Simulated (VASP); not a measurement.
A run of VASP 6.6.1 is set up as follows.

INCAR

```
SYSTEM = GaN
PREC = Accurate
ENCUT = 520
EDIFF = 1E-7
ISMEAR = -1
SIGMA = 0.05
LREAL = .FALSE.
LASPH = .TRUE.
NELM = 60
ALGO = Normal
ISIF = 2
LWAVE = .FALSE.
LCHARG = .FALSE.
GGA = RP
IVDW = 12
NBANDS = 26
```

The input KPOINTS:

```
Automatic mesh
0
G
  10 10 5
  0 0 0
```

POSCAR

```
GaN
1.0
    3.1338526763      0.0000000000      0.0000000000
   -1.5669263382      2.7139960294      0.0000000000
    0.0000000000      0.0000000000      5.0963233921
Ga N
2 2
Direct
    0.6666666667      0.3333333333      0.4989932471
    0.3333333333      0.6666666667     -0.0010067529
    0.6666666667      0.3333333333      0.8760067529
    0.3333333333      0.6666666667      0.3760067529
```

Potentials or basis: VASP PAW PBE potentials, release 64 (Ga_d, N).

Command:

```console
$ cat potpaw_PBE.64/Ga_d/POTCAR potpaw_PBE.64/N/POTCAR > POTCAR
$ mpirun -np 1 vasp_std > vasp.out
```

(1) What does it give for the band gap on the k mesh?

(2) Estimate the pressure.

(3) What does it give for the dispersion energy per atom?

## Answers

(1) 2.33 eV, direct.

(2) -0.4 GPa.

(3) -1.206 eV.

Caveat: the PAW data sets were made with another functional, which shifts forces and pressure a little.

**What was measured.**

“Studying electronic properties in GaN without electrical contacts using γ-γ vs e−-γ Perturbed Angular Correlations”, 2019, pmc:6823545 quotes, for a bulk crystal of GaN: band gap 3.503 ± 0.005 eV (direct).

Measured gap of GaN: 3.503 eV (direct; quoted in “Studying electronic properties in GaN without electrical contacts using γ-γ vs e−-γ Perturbed Angular Correlations”, 2019, pmc:6823545). This calculation gives 2.33 eV (-1.17 eV). Spin-orbit coupling on Ga is left out. The value is that of RPBE+D3(BJ), without temperature or zero-point motion. Semilocal functionals fall short of measured gaps as a rule.

Cost: the RPBE+D3(BJ) single point behind this (4 atoms in its input) took 39 s of wall time on one MPI rank of Intel Xeon Platinum 8259CL (Skylake/Cascade Lake). The host was shared with other jobs, which can slow a run.
